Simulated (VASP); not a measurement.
# Li (Fm-3m) in VASP: further runs, part 2 of 2

VASP 6.6.1. Earlier steps stand in the parts before.

## Step 4: Single point, PBE

INCAR

```
ALGO     = Normal         # electronic algorithm
EDIFF    = 1E-6           # SCF threshold, eV
ENCUT    = 520            # plane-wave cutoff, eV
GGA      = PE             # functional
ISIF     = 2              # what is computed and relaxed
ISMEAR   = -5             # smearing method
LASPH    = True           # aspherical terms in the spheres
LCHARG   = False          # write CHGCAR
LREAL    = False          # projectors in reciprocal space
LWAVE    = False          # write WAVECAR
NBANDS   = 8              # bands
NELM     = 80             # most SCF steps
PREC     = Accurate       # precision mode
SIGMA    = 0.1            # smearing width, eV
```

KPOINTS

```
k-points
0
Gamma
  13 13 13
```

POSCAR

```
Li
1.0
    0.0000000000      2.2020000000      2.2020000000
    2.2020000000      0.0000000000      2.2020000000
    2.2020000000      2.2020000000      0.0000000000
Li
1
Direct
    0.0000000000      0.0000000000      0.0000000000
```

Potentials or basis: VASP PAW PBE potentials, release 64 (Li_sv).

Run with:

```console
$ cat potpaw_PBE.64/Li_sv/POTCAR > POTCAR
$ mpirun -np 1 vasp_std > vasp.out
```

OUTCAR:

```text
EDIFF = 1E-6
   ENCUT = 520
   GGA = PE
   ISIF = 2
   ISMEAR = -5
   LASPH = True
   LREAL = False
   NELM = 80
   PREC = Accurate

 ion  position               nearest neighbor table
   1  0.000  0.000  0.000-

  LATTYP: Found a face centered cubic cell.
 ALAT       =     4.4040000000

  Lattice vectors:

 A1 = (   0.0000000000,   2.2020000000,   2.2020000000)
 A2 = (   2.2020000000,   0.0000000000,   2.2020000000)
 A3 = (   2.2020000000,   2.2020000000,   0.0000000000)

Analysis of symmetry for initial positions (statically):
=====================================================================
 Subroutine PRICEL returns:
 Original cell was already a primitive cell.

 Routine SETGRP: Setting up the symmetry group for a
 face centered cubic supercell.

 Subroutine GETGRP returns: Found 48 space group operations
 (whereof 48 operations were pure point group operations)
 out of a pool of 48 trial point group operations.

The static configuration has the point symmetry O_h .

Analysis of symmetry for dynamics (positions and initial velocities):
=====================================================================
 Subroutine PRICEL returns:
[... 155 lines left out ...]
  energy without entropy =       -1.90421775  energy(sigma->0) =       -1.90421775

 E-fermi :   0.4906     XC(G=0):  -6.9186

 val. band max:        0.4169001461   @ k =  -0.3077   0.2308   0.0000
 cond. band min:       0.4581854791   @ k =   0.3846   0.3846   0.0000
 fundamental gap:      0.0412853331
 Fermi energy:         0.4906135687

 k-point     1 :       0.0000    0.0000    0.0000
  band No.  band energies     occupation
      1     -46.1342      2.00000
      2      -3.0088      2.00000
      3      14.3124      0.00000
      4      14.3125      0.00000
      5      14.3125      0.00000
      6      18.1193      0.00000
      7      18.1193      0.00000
      8      18.1193      0.00000
[... 243 lines left out ...]
 k-point    24 :       0.4615    0.1538    0.0000
  band No.  band energies     occupation
      1     -46.1194      2.00000
      2       0.2273      1.65577
      3       4.4724      0.00000
      4      10.9693      0.00000
      5      11.0172      0.00000
      6      14.2803      0.00000
      7      19.4955      0.00000
      8      19.7256      0.00000

 [... further k-points ...]
[... 5 lines left out ...]
  --------------------------------------------------------------------------------------
  -------------------------------------------------------------------------------------
  Total       -0.1019141     -0.1019141     -0.1019141      0.0000000      0.0000000      0.0000000
  in kB       -7.6465037     -7.6465037     -7.6465037      0.0000000      0.0000000      0.0000000
  external PRESSURE =      -7.6465037 kB  Pullay stress =       0.0000000 kB

 VOLUME and BASIS-vectors are now :
 -----------------------------------------------------------------------------
  energy-cutoff  :      520.00
  volume of cell :       21.35
      direct lattice vectors                 reciprocal lattice vectors
     0.000000000  2.202000000  2.202000000    -0.227066303  0.227066303  0.227066303
     2.202000000  0.000000000  2.202000000     0.227066303 -0.227066303  0.227066303
     2.202000000  2.202000000  0.000000000     0.227066303  0.227066303 -0.227066303

 POSITION                                       TOTAL-FORCE (eV/Angst)
 -----------------------------------------------------------------------------------
      0.00000      0.00000      0.00000        -0.000000     -0.000000      0.000000
 -----------------------------------------------------------------------------------
    total drift:                               -0.000000      0.000000     -0.000000

  FREE ENERGIE OF THE ION-ELECTRON SYSTEM (eV)
  ---------------------------------------------------
  free  energy   TOTEN  =        -1.9042177512 eV

  energy  without entropy=       -1.9042177512  energy(sigma->0) =       -1.90421775
```

OSZICAR:

```text
N       E                     dE             d eps       ncg     rms          rms(c)
DAV:   1    -0.403831811136E-01   -0.40383E-01   -0.68962E+02  1376   0.252E+02
DAV:   2    -0.188470279961E+01   -0.18443E+01   -0.18354E+01  1968   0.354E+01
DAV:   3    -0.190576477531E+01   -0.21062E-01   -0.21040E-01  1528   0.306E+00
DAV:   4    -0.190598813317E+01   -0.22336E-03   -0.22320E-03  2120   0.273E-01
DAV:   5    -0.190598889218E+01   -0.75901E-06   -0.76057E-06  1600   0.109E-02    0.250E-01
DAV:   6    -0.190479467089E+01    0.11942E-02   -0.28232E-04  2232   0.688E-02    0.142E-01
DAV:   7    -0.190421822236E+01    0.57645E-03   -0.66414E-04  2128   0.103E-01    0.276E-02
DAV:   8    -0.190421775117E+01    0.47119E-06   -0.90951E-06  1568   0.194E-02
   1 F= -.19042178E+01 E0= -.19042178E+01  d E =0.000000E+00
```

stdout:

```text
POSCAR found type information on POSCAR Li
 POSCAR found :  1 types and       1 ions
 scaLAPACK will be used
 LDA part: xc-table for (Slater+PW92), standard interpolation
 POSCAR, INCAR and KPOINTS ok, starting setup
 FFT: planning ... GRIDC
 FFT: planning ... GRID_SOFT
 FFT: planning ... GRID
 WAVECAR not read
 entering main loop
 -----------------------------------------------------------------------------
|                                                                             |
|           W    W    AA    RRRRR   N    N  II  N    N   GGGG   !!!           |
|           W    W   A  A   R    R  NN   N  II  NN   N  G    G  !!!           |
|           W    W  A    A  R    R  N N  N  II  N N  N  G       !!!           |
|           W WW W  AAAAAA  RRRRR   N  N N  II  N  N N  G  GGG   !            |
|           WW  WW  A    A  R   R   N   NN  II  N   NN  G    G                |
|           W    W  A    A  R    R  N    N  II  N    N   GGGG   !!!           |
|                                                                             |
|     Tetrahedron method does not include variations of the Fermi             |
|     occupations, so forces and stress will be inaccurate. We suggest        |
|     using a different smearing scheme ISMEAR = 1 or 2 for metals in         |
|     relaxations.                                                            |
|                                                                             |
 -----------------------------------------------------------------------------
```

It took 5 s on 1 thread of Intel Xeon 6975P-C (Granite Rapids), shared host; peak memory 0.13 GiB.

Results:

- Free energy: -1.9042 eV
- Band gap on the k mesh: zero (an odd number of electrons rules out a gap without spin polarisation)

Levels at points of the mesh, in eV from the Fermi level:
```
           k point  band 1  band 2  band 3  band 4  band 5
(0.00, 0.00, 0.00)  -46.62   -3.50   13.82   13.82   13.82
```

Caveat: the cutoff is under 1.25 times the usual one of these potentials, so pressure, stress and relaxed cells hold a basis-set (Pulay) error; tetrahedron occupations give inexact forces and stress in metals.

## Step 5: The runs side by side

```tsv
smearing	gap on the mesh (eV)
methfessel-paxton 0.2 eV	none
gaussian 0.05 eV	none
tetrahedron	none
```

Alike in all rows: task single point; level PBE; potentials or basis VASP PAW PBE potentials, release 64 (Li_sv); no spin polarisation; cell as given; k mesh 13 × 13 × 13; cutoff (eV) 520.

Caveats: the cutoff is under 1.25 times the usual one of these potentials, so pressure, stress and relaxed cells hold a basis-set (Pulay) error; tetrahedron occupations give inexact forces and stress in metals (at least some runs).

Total energies depend on the potentials used, so only differences within one code and one set of settings carry meaning.

The gap in the log of VASP goes by the Fermi energy; the results here count the filled bands.